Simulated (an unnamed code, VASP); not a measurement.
## Cross-check of WN2 between VASP and the unnamed code

One calculation is typed for both programs; each brings its own data sets. How far apart do they land? The cell is taken from a series of runs on this material, whose earlier steps may have relaxed, scaled, displaced or heated it; both programs get it as it stands.

Program: the unnamed code. Level of theory: plane waves, with VASP 6.6.1 beside it; LDA. Results are calculated unless marked as measured.

## Step 1: Starting point

It takes space group P-6m2 (No. 187, hexagonal). The conventional cell has a = 2.878 Å, b = 2.878 Å, c = 3.868 Å, α = 90.00°, β = 90.00°, γ = 120.00°. Nearest to W lie 6 N at 2.07 Å. Nearest to N lie 1 N at 1.40 Å and 3 W at 2.07 Å. Farther neighbours and most contacts between anions are not listed.

Structure file:

```cif
data_structure
_symmetry_space_group_name_H-M 'P-6m2'
_symmetry_Int_Tables_number 187
_cell_length_a 2.8782
_cell_length_b 2.8782
_cell_length_c 3.8684
_cell_angle_alpha 90.000
_cell_angle_beta 90.000
_cell_angle_gamma 120.000
_cell_volume 27.75
loop_
_atom_site_label
_atom_site_type_symbol
_atom_site_symmetry_multiplicity
_atom_site_Wyckoff_symbol
_atom_site_fract_x
_atom_site_fract_y
_atom_site_fract_z
_atom_site_occupancy
W1 W 1 a 0.00000 0.00000 0.00000 1
N1 N 2 h 0.33333 0.66667 0.31952 1
```

## Step 2: unnamed code: relaxation of cell and atoms, LDA, pair 1

The unnamed code runs on its default PAW (the set named soft_2) files.

The relaxed volume is the usual yardstick between codes: in a stiff, nearly cubic crystal its relative difference is about their pressure difference at one cell divided by the bulk modulus.

Contents of input.yaml:

```yaml
crystal:
  lattice:
    - [2.8782029749, 0.0, 0.0]
    - [-1.4391014875, 2.4925968936, 0.0]
    - [0.0, 0.0, 3.8684188981]
  atoms:
    - { symbol: W, position: [0.6666666667, 0.3333333333, 0.5] }
    - { symbol: "N", position: [0.0, 0.0, 0.8195152204] }
    - { symbol: "N", position: [0.0, 0.0, 0.1804847796] }
kpoints:
  mp_grid: { grid: [12, 12, 8] }
hamiltonian:
  xc: lda
scf:
  occupations: { method: gaussian, width: 0.02 }
output:
  forces: true
  stress: true
  eigenvalues: true
  write_density: true
  write_potential: true
  elf: true
  volumetric_format: npy
relax:
  adjacent_minimum: "off"
  f_tol: 0.005
  max_steps: 80
  cell: { stress_tol: 0.05 }
```

Run with:

```bash
$ dft run input.yaml --threads 2 --pin off --max-ram 5120MiB --backend cpu --events-out ev --progress --plain --runs-dir out
```

Numbers of over 12 decimals in the logs are rounded to 6 here.

The program printed:

```text
Engine: dft, aarch64-unknown-linux-gnu
Pseudopotentials: kind: paw
Pseudopotential: W, paw, valence charge 14, recommended cutoff 420 eV (normal), W.paw
Pseudopotential: N, paw, valence charge 5, recommended cutoff 420 eV (normal), N.paw
Functional definition: SPW92
  exchange = slater_x
  correlation = pw_c
Crystal: 3 atoms, lattice volume = 27.753 Å³
Basis set: ecut = 420 eV, 529 PW (Γ)
Bands: 16, of which v1, the nominal top of the filled ones, is band 12 counted from 1 (11 counted from 0)
Symmetry: 12 space group operations
Space group: P-6m2 (ITA 187), of the structure as read, at distance tolerance 3.0e-5 Å
k-points: 95 of 1152 (time reversal used)
Non-local potential: W, projectors of the file, l = 0: 3, l = 1: 2, l = 2: 2, l = 3: 1
Non-local potential: N, projectors of the file, l = 0: 2, l = 1: 2, l = 2: 1
PAW form: soft (Blöchl's): semilocal exchange-correlation on the pseudo side does not see the compensation charge
PAW frozen core: W, regenerated for the run's functional, and the local potential with it (the file was generated under x = pbe(κ = 0.804, μ = 0.219515), c = pbe(β = 0.066725))
PAW frozen core: N, regenerated for the run's functional, and the local potential with it (the file was generated under x = pbe(κ = 0.804, μ = 0.219515), c = pbe(β = 0.066725))
PAW one-centre angular grid: W, 590 points (default); XC on 64 Gauss nodes
PAW one-centre angular grid: N, 110 points (default); XC on 64 Gauss nodes
Initial density: superposition of atomic densities (neutral atoms: chi_scale 0, normalization atom), corrected by the library's trained network
Initial wavefunctions: pseudopotential atomic-orbital guess
Functional: x = slater, c = lda
SCF iter   1: F=—  HF=-10879.216837 eV  |F-HF|=—  |Δ(HF+E_count)|=         —  Δρ=1.99e-2  dr2=1.04e-1  ethr=1.77e-3  ⟨swp⟩=6.1  Hψ=8133  notcnv=0
preconditioner: auto → none  [insulator: Δε(μ)=1.213 eV  Ē_g=12.074 eV  σ=0.020 eV  W_gap=1.00  n_scr=8 (ndim 8)  ℏωp=28.2 eV  f_vac=0.000  D(μ)=0.00/eV (n_scr^D=0)  ε∞_Penn≈6.5]
SCF iter   2: F=—  HF=-10879.198778 eV  |F-HF|=—  |Δ(HF+E_count)|=   1.81e-2  Δρ=7.79e-3  dr2=1.56e-2  ethr=4.34e-4  ⟨swp⟩=2.0  Hψ=2489  notcnv=0
SCF iter   3: F=—  HF=-10879.195684 eV  |F-HF|=—  |Δ(HF+E_count)|=   3.09e-3  Δρ=8.44e-4  dr2=1.08e-4  ethr=6.50e-5  ⟨swp⟩=2.2  Hψ=2137  notcnv=0
SCF iter   4: F=—  HF=-10879.195645 eV  |F-HF|=—  |Δ(HF+E_count)|=   3.92e-5  Δρ=1.44e-4  dr2=7.23e-6  ethr=4.49e-7  ⟨swp⟩=2.2  Hψ=2309  notcnv=0
SCF iter   5: F=—  HF=-10879.195642 eV  |F-HF|=—  |Δ(HF+E_count)|=   3.40e-6  Δρ=4.73e-5  dr2=2.07e-7  ethr=3.01e-8  ⟨swp⟩=2.0  Hψ=2208  notcnv=0
SCF iter   6: F=-10879.195642 eV  HF=-10879.195642 eV  |F-HF|=8.00e-9  |Δ(HF+E_count)|=   2.14e-8  Δρ=7.22e-6  dr2=1.02e-8  ethr=4.17e-10  ⟨swp⟩=10.4  Hψ=11288  notcnv=0
SCF 1 converged in 6 iterations: F = -10879.195642 eV  dr2 = 1.02e-8
  greatest PAW one-centre occupation: 1.000 electrons in one spin orbital (limit 2), on the W atom at site 0 (counted from 0), in its partial waves of l = 0
relax step   1: F+E_penalty+E_count = -10879.19564173 eV  Δ(F+E_penalty+E_count) = +0.000e0 eV  max|allowed force component| = 1.320e-4 eV/Å  Δτ_max = 0.0000 Å  P = -0.246 GPa  Ω = 27.753 Å³  (6 SCF iters, dr2 threshold 1.00e-7 eV, accepted)
[...]
relax step   2: F+E_penalty+E_count = -10879.19573791 eV  Δ(F+E_penalty+E_count) = -9.618e-5 eV  max|allowed force component| = 5.794e-3 eV/Å  Δτ_max = 0.0001 Å  P = +0.027 GPa  Ω = 27.736 Å³  energy of the carried Pulay correction = +8.290e-5 eV  (6 SCF iters, dr2 threshold 3.00e-7 eV, accepted)
[...]
relax step   3: F+E_penalty+E_count = -10879.19573498 eV  Δ(F+E_penalty+E_count) = +2.926e-6 eV  max|allowed force component| = 2.867e-3 eV/Å  Δτ_max = 0.0001 Å  P = +0.001 GPa  Ω = 27.737 Å³  energy of the carried Pulay correction = +7.941e-5 eV  (7 SCF iters, accepted)
[...]
relax step   4: F+E_penalty+E_count = -10879.19570881 eV  Δ(F+E_penalty+E_count) = +2.617e-5 eV  max|allowed force component| = 2.857e-3 eV/Å  Δτ_max = 0.0000 Å  P = -0.003 GPa  Ω = 27.737 Å³  stress off target by 2.39e-2 GPa  SCF on the basis re-selected at this cell (its energy is not comparable with the rows above)  (8 SCF iters)
basis re-selected at this cell: Δ(F+E_penalty+E_count) = +2.617e-5 eV, ΔP = -0.004 GPa vs the last step (what re-selecting the basis moved, of the pressure what is left beyond the Pulay correction that the steps carried, after the strain that the cell walked since its last selection, with what the two solves' SCF thresholds leave and, on support functions, any second-order correction that the steps lacked; it is no m [...]
SCF converged after 8 iterations
Free energy (F): -10879.195709 eV
Harris-Foulkes:  -10879.195709 eV  (|F-HF|=1.82e-12)
Internal energy: -10879.195709 eV  (E = F + TS)
E sigma→0 (E₀):  -10879.195709 eV
Fermi energy:    18.795561 eV
--- Per-component energies (eV) ---
  E_band       = -78.280729
  E_kinetic    = 718.462303
  E_local      = -1039.780274  (includes V_loc(G=0)·N_el)
  E_nonlocal   = 98.850135
  E_hartree    = 353.555560
  E_xc         = -385.087154
  E_vxc        = -392.295402  (∫ρ·V_xc dr)
  E_paw        = -8546.019436  (= ΣΔE_a)
  E_vpaw       = -170.628731  (= ΣTr[D̂ρ^β])
  E_aug_tail   = 0.000119  (compensation charges beyond the density's cutoff)
  E_ewald      = -2079.620203
  E_core_change = 0.443241  (= ΣΔE_core)
  E_smearing   = -0.000000  (= −TS)
  E_closure    = 0.000000  (closes the sum)
  Σ components = -10879.195709   (vs F -10879.195709, Δ=0.00e0)
--- Forces (eV/Å), atoms counted from 1 ---
  atom   1  W      0.00000000     0.00000000     0.00000000
  atom   2  N      0.00000000     0.00000000     0.00285725
  atom   3  N      0.00000000     0.00000000    -0.00285725
  max |Σ_I F_I| component: 7.77e-16 eV/Å
--- Stress (GPa, compression-positive) ---
        0.007771       0.000000       0.000000
        0.000000       0.007771       0.000000
        0.000000       0.000000      -0.023858
  P = ⅓ Tr σ = -0.0028 GPa (-0.028 kbar)
--- Band table (eV; the first three rows and the last of 95) ---
  k-point 0: bands = [... 8 lower, 11.8595, 15.9927, 15.9927, 16.8158, 19.4284, 19.4284, 21.7960, 22.5384]
  k-point 1: bands = [... 8 lower, 11.9468, 15.6300, 15.6300, 16.6961, 19.7676, 19.7676, 21.8558, 22.4916]
  k-point 2: bands = [... 8 lower, 12.2037, 14.8761, 14.8761, 16.2418, 20.3385, 20.3385, 22.1239, 22.4936]
  k-point 94: bands = [... 8 lower, 11.7628, 14.2792, 14.4042, 18.1664, 19.9309, 20.0729, 22.5256, 24.0445]
--- Relaxed structure (3 steps of the walk, 3 accepted, 1 SCFs on fresh bases) ---
  F+E_penalty+E_count = -10879.19570881 eV   max|allowed force component| = 2.857e-3 eV/Å   (the final SCF, on the basis selected at the relaxed cell)
  cell:  # Å, volume = 27.7374 Å³
    - [2.877819, 2.886376076704201e-11, 0.0]
    - [-1.438909, 2.492264, 0.0]
    - [0.0, 0.0, 3.867299]
  atoms:
    - { symbol: W, position: [0.666667, 0.333333, 0.500000] }
    - { symbol: N, position: [-2.467162277070449e-17, 0, 0.819501] }
    - { symbol: N, position: [-2.467162277070449e-17, 0, 0.180499] }
```

Wall time 9.3 s (2 threads of Arm Neoverse V2, shared host); peak memory 0.34 GiB.

The column dr2 measures how far the density is from self-consistency, as an energy; F and HF (Harris–Foulkes) agree once it is small.

## Step 3: VASP: relaxation of cell and atoms, LDA, pair 1

The same cell, functional (in two slightly different forms), mesh and smearing now go to VASP, with its own data sets.

Lines of VASP's logs that name or quote its potential files are left out.

Contents of INCAR:

```
SYSTEM = WN2
PREC = Accurate
ENCUT = 600
EDIFF = 1E-07
NELM = 120
ISMEAR = 0
SIGMA = 0.02
LREAL = .FALSE.
ALGO = Normal
GGA = CA
NBANDS = 14
LASPH = .TRUE.
LORBIT = 11
LWAVE = .FALSE.
LCHARG = .FALSE.
ISIF = 3
IBRION = 2
NSW = 80
EDIFFG = -0.005
GGA_COMPAT = .FALSE.
NELMIN = 4
EFERMI = MIDGAP
KPAR = 2
```

Contents of POSCAR:

```
WN2
1.0
    2.8782030000      0.0000000000      0.0000000000
   -1.4391010000      2.4925970000      0.0000000000
    0.0000000000      0.0000000000      3.8684190000
W N
1 2
Direct
    0.6666665019      0.3333334671      0.4999998707
    0.0000000000      0.0000000000      0.8195151559
    0.0000000000      0.0000000000      0.1804848441
```

Contents of KPOINTS:

```
Automatic mesh
0
Gamma
12 12 8
0 0 0
```

The projector-augmented-wave data sets are W and N (LDA family, release 64).

Run with:

```bash
$ mpirun -np 2 vasp_std
```

The program printed:

```text
[banner, memory and clock lines left out]
running    2 mpi-ranks, on    1 nodes
 distrk:  each k-point on    1 cores,    2 groups
 distr:  one band on    1 cores,    1 groups

 POSCAR found type information on POSCAR W N
 POSCAR found :  2 types and       3 ions
 LDA part: xc-table for (Slater(with rela. corr.)+CA(PZ))
 , standard interpolation
 POSCAR, INCAR and KPOINTS ok, starting setup
 FFT: planning ... GRIDC
 FFT: planning ... GRID_SOFT
 FFT: planning ... GRID
 WAVECAR not read
 entering main loop
       N       E                     dE             d eps       ncg     rms          rms(c)
DAV:   1     0.578439591482E+02    0.57844E+02   -0.86172E+03  2660   0.121E+03
DAV:   2    -0.336691287058E+02   -0.91513E+02   -0.83703E+02  3432   0.258E+02
DAV:   3    -0.374265865025E+02   -0.37575E+01   -0.37129E+01  3256   0.497E+01
DAV:   4    -0.374529223908E+02   -0.26336E-01   -0.26308E-01  3166   0.443E+00
DAV:   5    -0.374531854592E+02   -0.26307E-03   -0.26304E-03  3198   0.371E-01    0.393E+01
DAV:   6    -0.344182824858E+02    0.30349E+01   -0.84169E+00  3162   0.273E+01    0.132E+01
DAV:   7    -0.341109050273E+02    0.30738E+00   -0.11951E+00  3174   0.118E+01    0.121E+01
DAV:   8    -0.340279437659E+02    0.82961E-01   -0.16019E-01  3344   0.420E+00    0.184E+00
DAV:   9    -0.340219558191E+02    0.59879E-02   -0.24573E-02  3032   0.143E+00    0.774E-01
DAV:  10    -0.340216356548E+02    0.32016E-03   -0.15527E-03  3368   0.319E-01    0.929E-02
DAV:  11    -0.340216372126E+02   -0.15578E-05   -0.51968E-05  3188   0.566E-02    0.603E-02
DAV:  12    -0.340216375384E+02   -0.32574E-06   -0.60182E-06  3396   0.211E-02    0.274E-03
DAV:  13    -0.340216375216E+02    0.16806E-07   -0.48316E-07  3080   0.647E-03
   1 F= -.34021638E+02 E0= -.34021638E+02  d E =-.340216E+02
 curvature:   0.00 expect dE= 0.000E+00 dE for cont linesearch  0.000E+00
 trial: gam= 0.00000 g(F)=  0.925E-04 g(S)=  0.354E-02 ort = 0.000E+00 (trialstep = 0.100E+01)
 search vector abs. value=  0.363E-02
 bond charge predicted
       N       E                     dE             d eps       ncg     rms          rms(c)
DAV:   1    -0.340227159404E+02   -0.10784E-02   -0.18785E-01  3038   0.395E+00    0.109E+00
DAV:   2    -0.340195727528E+02    0.31432E-02   -0.61442E-03  3188   0.742E-01    0.821E-01
DAV:   3    -0.340187193564E+02    0.85340E-03   -0.13250E-03  3534   0.396E-01    0.172E-01
DAV:   4    -0.340185732662E+02    0.14609E-03   -0.46762E-04  3374   0.167E-01    0.282E-02
DAV:   5    -0.340185687026E+02    0.45636E-05   -0.19243E-05  3014   0.405E-02    0.177E-02
DAV:   6    -0.340185684626E+02    0.23993E-06   -0.15470E-06  3464   0.114E-02    0.844E-03
DAV:   7    -0.340185681822E+02    0.28048E-06   -0.63026E-07  3242   0.543E-03    0.247E-03
DAV:   8    -0.340185681827E+02   -0.53615E-09   -0.36365E-08  1468   0.164E-03
   2 F= -.34018568E+02 E0= -.34018568E+02  d E =0.306934E-02
 trial-energy change:    0.003069  1 .order    0.003048   -0.003632    0.009727
 step:   0.2700(harm=  0.2719)  dis= 0.00040  next Energy=   -34.022127 (dE=-0.490E-03)
 bond charge predicted
       N       E                     dE             d eps       ncg     rms          rms(c)
DAV:   1    -0.340243347225E+02   -0.57665E-02   -0.10062E-01  3050   0.290E+00    0.788E-01
DAV:   2    -0.340226550777E+02    0.16796E-02   -0.32802E-03  3188   0.542E-01    0.599E-01
DAV:   3    -0.340222014712E+02    0.45361E-03   -0.69349E-04  3504   0.284E-01    0.123E-01
DAV:   4    -0.340221283714E+02    0.73100E-04   -0.23352E-04  3356   0.117E-01    0.206E-02
DAV:   5    -0.340221260941E+02    0.22773E-05   -0.94489E-06  3026   0.283E-02    0.127E-02
DAV:   6    -0.340221259860E+02    0.10802E-06   -0.73264E-07  3476   0.785E-03    0.591E-03
DAV:   7    -0.340221258673E+02    0.11870E-06   -0.29537E-07  3170   0.367E-03    0.148E-03
DAV:   8    -0.340221258694E+02   -0.20802E-08   -0.16608E-08  1408   0.111E-03
   3 F= -.34022126E+02 E0= -.34022126E+02  d E =-.488348E-03
 curvature:  -0.14 expect dE=-0.630E-06 dE for cont linesearch -0.114E-07
 trial: gam= 0.00608 g(F)=  0.390E-06 g(S)=  0.425E-05 ort =-0.175E-04 (trialstep = 0.854E+00)
 search vector abs. value=  0.456E-05
 reached required accuracy - stopping structural energy minimisation
```

From OUTCAR (step 3):

```text
ion  position               nearest neighbor table
   1  0.667  0.333  0.500-   3 2.07   3 2.07   2 2.07   2 2.07   3 2.07   2 2.07
   2  0.000  0.000  0.820-   3 1.40   1 2.07   1 2.07   1 2.07
   3  0.000  0.000  0.180-   2 1.40   1 2.07   1 2.07   1 2.07

  LATTYP: Found a hexagonal cell.
 ALAT       =     2.8782030000
 C/A-ratio  =     1.3440396664

 Subroutine GETGRP returns: Found 12 space group operations
 (whereof 12 operations were pure point group operations)

The static configuration has the point symmetry D_3h.

 Found     95 irreducible k-points:

   k-points           NKPTS =     95   k-points in BZ     NKDIM =     95   number of bands    NBANDS=     14

   dimension x,y,z NGX =    24 NGY =   24 NGZ =   32
   dimension x,y,z NGXF=    48 NGYF=   48 NGZF=   64

   ENCUT  =  600.0 eV  44.10 Ry    6.64 a.u.   5.75  5.75  7.73*2*pi/ulx,y,z

   NELECT =      16.0000    total number of electrons

 k-points in reciprocal lattice and weights: Automatic mesh
   0.00000000  0.00000000  0.00000000       0.001
   0.08333333  0.00000000  0.00000000       0.005
   0.16666667  0.00000000  0.00000000       0.005
   0.25000000  0.00000000  0.00000000       0.005
   0.33333333  0.00000000  0.00000000       0.005
   0.41666667  0.00000000  0.00000000       0.005
   0.50000000  0.00000000  0.00000000       0.003
   0.08333333  0.08333333  0.00000000       0.005
   0.16666667  0.08333333  0.00000000       0.010
[...]
0.33333333  0.25000000  0.50000000       0.010
   0.33333333  0.33333333  0.50000000       0.002

 average (electrostatic) potential at core
       1 -38.3239       2 -61.8705       3 -61.8705

 E-fermi :   8.9639

 k-point     1 :       0.0000    0.0000    0.0000
  band No.  band energies     occupation
    ...
      4       2.0737      2.00000
      5       2.0737      2.00000
      6       6.1939      2.00000
      7       6.1939      2.00000
      8       6.9849      2.00000
      9       9.5804      0.00000
     10       9.5804      0.00000
     11      12.0939      0.00000
     12      12.7196      0.00000
     13      12.7197      0.00000
    ...

 k-point     2 :       0.0833    0.0000    0.0000
  band No.  band energies     occupation
    ...
      4       1.7628      2.00000
      5       2.1714      2.00000
      6       6.0164      2.00000
      7       6.1571      2.00000
      8       6.7637      2.00000
      9       9.6237      0.00000
     10       9.6917      0.00000
     11      12.6906      0.00000
     12      12.7047      0.00000
     13      12.9795      0.00000
    ...

 k-point     3 :       0.1667    0.0000    0.0000
  band No.  band energies     occupation
    ...
      4       1.0504      2.00000
      5       2.4257      2.00000
      6       5.5866      2.00000
      7       6.0189      2.00000
      8       6.2563      2.00000
      9       9.7974      0.00000
     10      10.0357      0.00000
     11      12.7189      0.00000
     12      13.6346      0.00000
     13      14.1736      0.00000
    ...

  Total       -0.0103173     -0.0103173      0.0071489     -0.0000000     -0.0000000     -0.0000000
  in kB       -0.5936231     -0.5936232      0.4113251     -0.0000001     -0.0000000     -0.0000000
  external PRESSURE =      -0.2586404 kB  Pullay stress =       0.0000000 kB

  energy-cutoff  :      600.00
  volume of cell :       27.85
      direct lattice vectors                 reciprocal lattice vectors
     2.880705420  0.000000001  0.000000000     0.347137195  0.200419677 -0.000000000
    -1.440352209  2.494764160 -0.000000000    -0.000000000  0.400839493  0.000000000
     0.000000000 -0.000000000  3.874699762    -0.000000000  0.000000000  0.258084513

 POSITION                                       TOTAL-FORCE (eV/Angst)
 -----------------------------------------------------------------------------------
      1.44035      0.83159      1.93735        -0.000000     -0.000000      0.000000
      0.00000     -0.00000      3.17579         0.000000      0.000000      0.002010
      0.00000     -0.00000      0.69891        -0.000000      0.000000     -0.002010
 -----------------------------------------------------------------------------------
    total drift:                               -0.000023      0.000016     -0.000022

  FREE ENERGIE OF THE ION-ELECTRON SYSTEM (eV)
  ---------------------------------------------------
  free  energy   TOTEN  =       -34.0221258694 eV

  energy  without entropy=      -34.0221258694  energy(sigma->0) =      -34.02212587

 reached required accuracy - stopping structural energy minimisation

 total charge
# of ion       s       p       d       tot
------------------------------------------
    1        0.620   0.929   4.512   6.060
    2        1.212   2.539   0.000   3.751
    3        1.212   2.539   0.000   3.751
--------------------------------------------------
tot          3.043   6.006   4.512  13.561

[... 3 further parts left out ...]
```

CONTCAR:

```
WN2
   1.00000000000000
     2.8807054204602882    0.0000000005019706    0.0000000000000000
    -1.4403522093607053    2.4947641596596326   -0.0000000000000000
     0.0000000000000000   -0.0000000000000000    3.8746997618945169
  W               N
     1     2
Direct
     0.6666665018999964    0.3333334670999974    0.4999998707000017
     0.0000000000000000    0.0000000000000000    0.8196210586345861
     0.0000000000000000    0.0000000000000000    0.1803789413654139
```

## Step 4: Comparison

Known differences besides the potentials themselves: the two LDA forms differ slightly; the data sets hold 24 valence electrons in the unnamed code (on its default PAW (the set named soft_2) files) and 16 in VASP; the cutoff is 420 eV in the unnamed code and 600 eV in VASP; VASP's log shows a relativistic correction to its local exchange, the unnamed code's none; the unnamed code adds a Pulay correction to the stress that steers its cell, VASP none. Total energies have different zeros and are not compared.

Both answers:

| quantity | unnamed code | VASP | difference |
| --- | --- | --- | --- |
| volume (Å³) | 27.74 | 27.85 | -0.39 % |
| edge a after relaxation, in the typed setting (Å) | 2.878 | 2.881 | -0.10 % |
| edge c after relaxation, in the typed setting (Å) | 3.867 | 3.875 | -0.19 % |

(Continued in part 2 of 2.)

[Lines on the potential files, build, host, timing and source positions are cut from VASP's logs without a mark.]

[Logs are printed without paths, hosts, clocks, repeated set-up lines and the standing remarks that a program may print on its own settings, such as how far it seeks lower states.]

[Hosts, paths, dates, database ids (printed as entryN), source tags and the programs' standing remarks are cut or masked in the printed files.]

[VASP runs that did not converge can be left out without a line of their own.]
